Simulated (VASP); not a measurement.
# VF3 (R-3c) in VASP: relaxation of the atoms with PBEsol+U

Aim: the relaxation of the atoms of VF3 with PBEsol+U.

Program: VASP 6.6.1. These are calculated values, not measurements. Logs are shortened: lines on timing, memory, paths and dates and some standing lists are left out, and cuts for length are marked.

## 1. The structure

It takes space group R-3c (No. 167, trigonal). The conventional cell has a = 5.168 Å, b = 5.168 Å, c = 13.438 Å, α = 90.00°, β = 90.00°, γ = 120.00°. V (site symmetry -3) is surrounded by 6 F at 1.94 Å. F (site symmetry 2) is surrounded by 2 V at 1.94 Å.

## 2. Relaxation of the atoms, PBEsol+U, collinear spin, typed start

Input file INCAR:

```
SYSTEM = VF3
PREC = Accurate
ENCUT = 520
EDIFF = 1E-6
ISMEAR = -1
SIGMA = 0.02
LREAL = .FALSE.
LASPH = .TRUE.
NELM = 150
ALGO = Normal
ISIF = 2
LWAVE = .FALSE.
LCHARG = .FALSE.
ISPIN = 2
MAGMOM = 2 2 0 0 0 0 0 0
LORBIT = 11
LMAXMIX = 4
LDAU = .TRUE.
LDAUTYPE = 2
LDAUL = 2 -1
LDAUU = 2 0
LDAUJ = 0 0
LDAUPRINT = 1
GGA = PS
IBRION = 2
NSW = 60
EDIFFG = -0.03
KPAR = 4
```

Input file KPOINTS:

```
Automatic mesh
0
G
  5 5 5
  0 0 0
```

Input file POSCAR:

```
VF3
1.0
    2.5840000000      1.4918730956      4.4793333333
   -2.5840000000      1.4918730956      4.4793333333
    0.0000000000     -2.9837461912      4.4793333333
V F
2 6
Direct
    0.0000000000      0.0000000000      0.0000000000
    0.5000000000      0.5000000000      0.5000000000
    0.6501000000      0.2500000000      0.8499000000
    0.2500000000      0.8499000000      0.6501000000
    0.8499000000      0.6501000000      0.2500000000
    0.3499000000      0.7500000000      0.1501000000
    0.7500000000      0.1501000000      0.3499000000
    0.1501000000      0.3499000000      0.7500000000
```

Potentials or basis: VASP PAW PBE potentials, release 64 (V_sv, F).

The run is started by

```sh
$ cat potpaw_PBE.64/V_sv/POTCAR potpaw_PBE.64/F/POTCAR > POTCAR
$ mpirun -np 4 vasp_std > vasp.out
```

OUTCAR:

```text
SYSTEM = VF3
   PREC = Accurate
   ENCUT = 520
   EDIFF = 1E-6
   ISMEAR = -1
   LREAL = .FALSE.
   LASPH = .TRUE.
   NELM = 150
   ISIF = 2
   ISPIN = 2
   LORBIT = 11
   GGA = PS
   IBRION = 2
   NSW = 60
   EDIFFG = -0.03

 ion  position               nearest neighbor table
   1  0.000  0.000  0.000-   3 1.94   6 1.94   4 1.94   7 1.94   5 1.94   8 1.94
   2  0.500  0.500  0.500-   4 1.94   7 1.94   6 1.94   3 1.94   5 1.94   8 1.94
   3  0.650  0.250  0.850-   1 1.94   2 1.94
   4  0.250  0.850  0.650-   2 1.94   1 1.94
   5  0.850  0.650  0.250-   1 1.94   2 1.94
   6  0.350  0.750  0.150-   1 1.94   2 1.94
   7  0.750  0.150  0.350-   2 1.94   1 1.94
   8  0.150  0.350  0.750-   1 1.94   2 1.94

  LATTYP: Found a trigonal (rhomboedric) cell.
 ALAT       =     5.3821156104
 COS(alpha) =     0.5389914611

  Lattice vectors:

 A1 = (   2.5840000000,   1.4918730956,   4.4793333333)
 A2 = (  -2.5840000000,   1.4918730956,   4.4793333333)
 A3 = (   0.0000000000,  -2.9837461912,   4.4793333333)

Analysis of symmetry for initial positions (statically):
=====================================================================
 Subroutine PRICEL returns:
 Original cell was already a primitive cell.

 Routine SETGRP: Setting up the symmetry group for a
 trigonal (rhombohedral) supercell.

 Subroutine GETGRP returns: Found 12 space group operations
 (whereof  6 operations were pure point group operations)
 out of a pool of 12 trial point group operations.

The static configuration has the point symmetry S_6 .
 The point group associated with its full space group is D_3d.

Analysis of symmetry for dynamics (positions and initial velocities):
=====================================================================
 Subroutine PRICEL returns:
 Original cell was already a primitive cell.

 Routine SETGRP: Setting up the symmetry group for a
 trigonal (rhombohedral) supercell.

 Subroutine GETGRP returns: Found 12 space group operations
 (whereof  6 operations were pure point group operations)
 out of a pool of 12 trial point group operations.

The dynamic configuration has the point symmetry S_6 .
 The point group associated with its full space group is D_3d.

Analysis of structural, dynamic, and magnetic symmetry:
=====================================================================
 Subroutine PRICEL returns:
 Original cell was already a primitive cell.

 Routine SETGRP: Setting up the symmetry group for a
 trigonal (rhombohedral) supercell.

 Subroutine GETGRP returns: Found 12 space group operations
[... 375 lines left out ...]

  0.0865  0.0483  0.0000 -0.0332  0.0000
  0.0483  0.1312 -0.0000 -0.0000 -0.0332
  0.0000 -0.0000  0.0599 -0.0000  0.0000
 -0.0332 -0.0000 -0.0000  0.1312 -0.0483
  0.0000 -0.0332  0.0000 -0.0483  0.0865

 occupancies and eigenvectors

  o =  0.0462  v =  0.0000  0.0000  0.0000  0.0000  0.0000  0.4668  0.0001 -0.0000  0.5674  0.6783      0.0000  0.0000  0.0000  0.0000  0.0000  0.0000  0.0000  0.0000  0.0000  0.0000
  o =  0.0462  v =  0.0000  0.0000  0.0000  0.0000  0.0000  0.6783 -0.5674  0.0000  0.0001 -0.4668      0.0000  0.0000  0.0000  0.0000  0.0000  0.0000  0.0000  0.0000  0.0000  0.0000
  o =  0.0599  v =  0.0000  0.0000  0.0000  0.0000  0.0000 -0.0000 -0.0000 -1.0000 -0.0000 -0.0000      0.0000  0.0000  0.0000  0.0000  0.0000  0.0000  0.0000  0.0000  0.0000  0.0000
  o =  0.0975  v =  0.0000 -0.0000 -1.0000 -0.0000  0.0000  0.0000  0.0000  0.0000  0.0000  0.0000      0.0000  0.0000  0.0000  0.0000  0.0000  0.0000  0.0000  0.0000  0.0000  0.0000
  o =  0.1715  v =  0.0000  0.0000  0.0000  0.0000  0.0000  0.3217 -0.0001  0.0000 -0.8235  0.4674      0.0000  0.0000  0.0000  0.0000  0.0000  0.0000  0.0000  0.0000  0.0000  0.0000
  o =  0.1715  v =  0.0000  0.0000  0.0000  0.0000  0.0000 -0.4674 -0.8235  0.0000  0.0001  0.3217      0.0000  0.0000  0.0000  0.0000  0.0000  0.0000  0.0000  0.0000  0.0000  0.0000
  o =  0.2068  v =  0.3926 -0.0001  0.0000 -0.7489  0.5339  0.0000  0.0000  0.0000  0.0000  0.0000      0.0000  0.0000  0.0000  0.0000  0.0000  0.0000  0.0000  0.0000  0.0000  0.0000
  o =  0.2068  v =  0.5339  0.7489 -0.0000 -0.0001 -0.3926  0.0000  0.0000  0.0000  0.0000  0.0000      0.0000  0.0000  0.0000  0.0000  0.0000  0.0000  0.0000  0.0000  0.0000  0.0000
  o =  0.9277  v =  0.4437 -0.0000  0.0000  0.6627  0.6033  0.0000  0.0000  0.0000  0.0000  0.0000      0.0000  0.0000  0.0000  0.0000  0.0000  0.0000  0.0000  0.0000  0.0000  0.0000
  o =  0.9277  v = -0.6033  0.6627  0.0000  0.0000  0.4437  0.0000  0.0000  0.0000  0.0000  0.0000      0.0000  0.0000  0.0000  0.0000  0.0000  0.0000  0.0000  0.0000  0.0000  0.0000

--------------------------------------- Ionic step        5  -------------------------------------------

 number of electron      67.9999971 magnetization       3.9999995

 Free energy of the ion-electron system (eV)
  ---------------------------------------------------
  ext. energy  EPLUGINS =         0.00000000
  ---------------------------------------------------
  free energy    TOTEN  =       -51.33570849 eV

  energy without entropy =      -51.33570844  energy(sigma->0) =      -51.33570847

 E-fermi :   2.0175     XC(G=0):  -9.6677

 val. band max:        1.7533308937   @ k =   0.0000   0.0000   0.0000
 cond. band min:       2.2490037893   @ k =   0.0000   0.0000   0.0000
 fundamental gap:      0.4956728956
 Fermi energy:         2.0174878416

 spin component 1

 k-point     1 :       0.0000    0.0000    0.0000
  band No.  band energies     occupation
      1     -63.6753      1.00000
      2     -63.6711      1.00000
      3     -37.9078      1.00000
      4     -37.8528      1.00000
      5     -37.5412      1.00000
      6     -37.5412      1.00000
[... 844 lines left out ...]
     41       5.2791      0.00000
     42       5.3657      0.00000
 Fermi energy:         2.0174878416

 spin component 2

 k-point     1 :       0.0000    0.0000    0.0000
  band No.  band energies     occupation
      1     -61.7514      1.00000
      2     -61.7465      1.00000
      3     -36.4419      1.00000
      4     -36.3752      1.00000
      5     -35.4571      1.00000
      6     -35.4571      1.00000
[... 879 lines left out ...]
  FREE ENERGIE OF THE ION-ELECTRON SYSTEM (eV)
  ---------------------------------------------------
  free  energy   TOTEN  =       -51.3357084862 eV

  energy  without entropy=      -51.3357084438  energy(sigma->0) =      -51.33570847

 reached required accuracy - stopping structural energy minimisation

 total charge

# of ion       s       p       d       tot
------------------------------------------
    1        2.203   6.220   2.834  11.257
    2        2.203   6.220   2.834  11.257
    3        1.734   4.371   0.000   6.104
    4        1.734   4.371   0.000   6.104
    5        1.734   4.371   0.000   6.104
    6        1.734   4.371   0.000   6.104
    7        1.734   4.371   0.000   6.104
    8        1.734   4.371   0.000   6.104
--------------------------------------------------
tot         14.808  38.664   5.669  59.141

 magnetization (x)

# of ion       s       p       d       tot
------------------------------------------
    1        0.012   0.013   1.867   1.891
    2        0.012   0.013   1.867   1.891
    3       -0.001   0.003   0.000   0.003
    4       -0.001   0.003   0.000   0.003
    5       -0.001   0.003   0.000   0.003
    6       -0.001   0.003   0.000   0.003
    7       -0.001   0.003   0.000   0.003
    8       -0.001   0.003   0.000   0.003
--------------------------------------------------
tot          0.021   0.045   3.733   3.799
```

CONTCAR:

```text
VF3
   1.00000000000000
     2.5840000000000001    1.4918730955999999    4.4793333332999996
    -2.5840000000000001    1.4918730955999999    4.4793333332999996
     0.0000000000000000   -2.9837461911999998    4.4793333332999996
  V               F
     2     6
Direct
     0.0000000000000000    0.0000000000000000    0.0000000000000000
     0.5000000000000000    0.5000000000000000    0.5000000000000000
     0.6413897976218814    0.2500000000000000    0.8586102023781186
     0.2500000000000000    0.8586102023781186    0.6413897976218814
     0.8586102023781186    0.6413897976218814    0.2500000000000000
     0.3586102023781186    0.7500000000000000    0.1413897976218814
     0.7500000000000000    0.1413897976218814    0.3586102023781186
     0.1413897976218814    0.3586102023781186    0.7500000000000000

  0.00000000E+00  0.00000000E+00  0.00000000E+00
  0.00000000E+00  0.00000000E+00  0.00000000E+00
  0.00000000E+00  0.00000000E+00  0.00000000E+00
  0.00000000E+00  0.00000000E+00  0.00000000E+00
  0.00000000E+00  0.00000000E+00  0.00000000E+00
  0.00000000E+00  0.00000000E+00  0.00000000E+00
  0.00000000E+00  0.00000000E+00  0.00000000E+00
  0.00000000E+00  0.00000000E+00  0.00000000E+00
```

Wall time 2.7 min (4 MPI ranks of Intel Xeon Platinum 8259CL at 2.50GHz (Skylake/Cascade Lake), shared host); peak memory 0.36 GiB.

Results:

| Quantity | Value |
| --- | --- |
| Free energy | -51.3357 eV |
| Energy gained by relaxing | 2.2 meV/atom |
| Ionic steps | 5 |
| Pressure after relaxing | -0.5 GPa |
| Band gap on the k mesh | 0.50 eV, direct |
| Net moment | 4.00 μB per cell |
| Site moments | V +1.89; F +0.00 μB |
| Valence electrons inside the program's atomic spheres | V 11.26; F 6.10 |

Stress tensor (GPa, compression positive):
```
-0.68  0.00  0.00
 0.00 -0.68  0.00
 0.00  0.00 -0.10
```

The path:
```csv
step,energy change (eV),largest force (eV/Å),pressure (GPa)
1,0.0000,0.1281,1.78
2,-0.0044,0.1112,1.46
3,-0.0140,0.0609,0.55
4,-0.0155,0.0504,-1.32
5,-0.0179,0.0017,-0.49
```

Final structure:
```cif
data_structure
_symmetry_space_group_name_H-M 'P 1'
_symmetry_Int_Tables_number 1
_cell_length_a 5.3821
_cell_length_b 5.3821
_cell_length_c 5.3821
_cell_angle_alpha 57.385
_cell_angle_beta 57.385
_cell_angle_gamma 57.385
_cell_volume 103.61
loop_
_atom_site_label
_atom_site_type_symbol
_atom_site_fract_x
_atom_site_fract_y
_atom_site_fract_z
_atom_site_occupancy
V1 V 0.00000 0.00000 0.00000 1
V2 V 0.50000 0.50000 0.50000 1
F1 F 0.64139 0.25000 0.85861 1
F2 F 0.25000 0.85861 0.64139 1
F3 F 0.85861 0.64139 0.25000 1
F4 F 0.35861 0.75000 0.14139 1
F5 F 0.75000 0.14139 0.35861 1
F6 F 0.14139 0.35861 0.75000 1
```

Eigenvalues of the final occupation matrices:
```
    site  spin  trace               eigenvalues
site 1 d     1   2.37  0.10 0.21 0.21 0.93 0.93
site 1 d     2   0.50  0.05 0.05 0.06 0.17 0.17
site 2 d     1   2.37  0.10 0.21 0.21 0.93 0.93
site 2 d     2   0.50  0.05 0.05 0.06 0.17 0.17
```

Caveat: the PAW data sets were made with another functional, which shifts forces and pressure a little; an odd mesh through Γ misses points on the zone boundary, where band edges often lie.
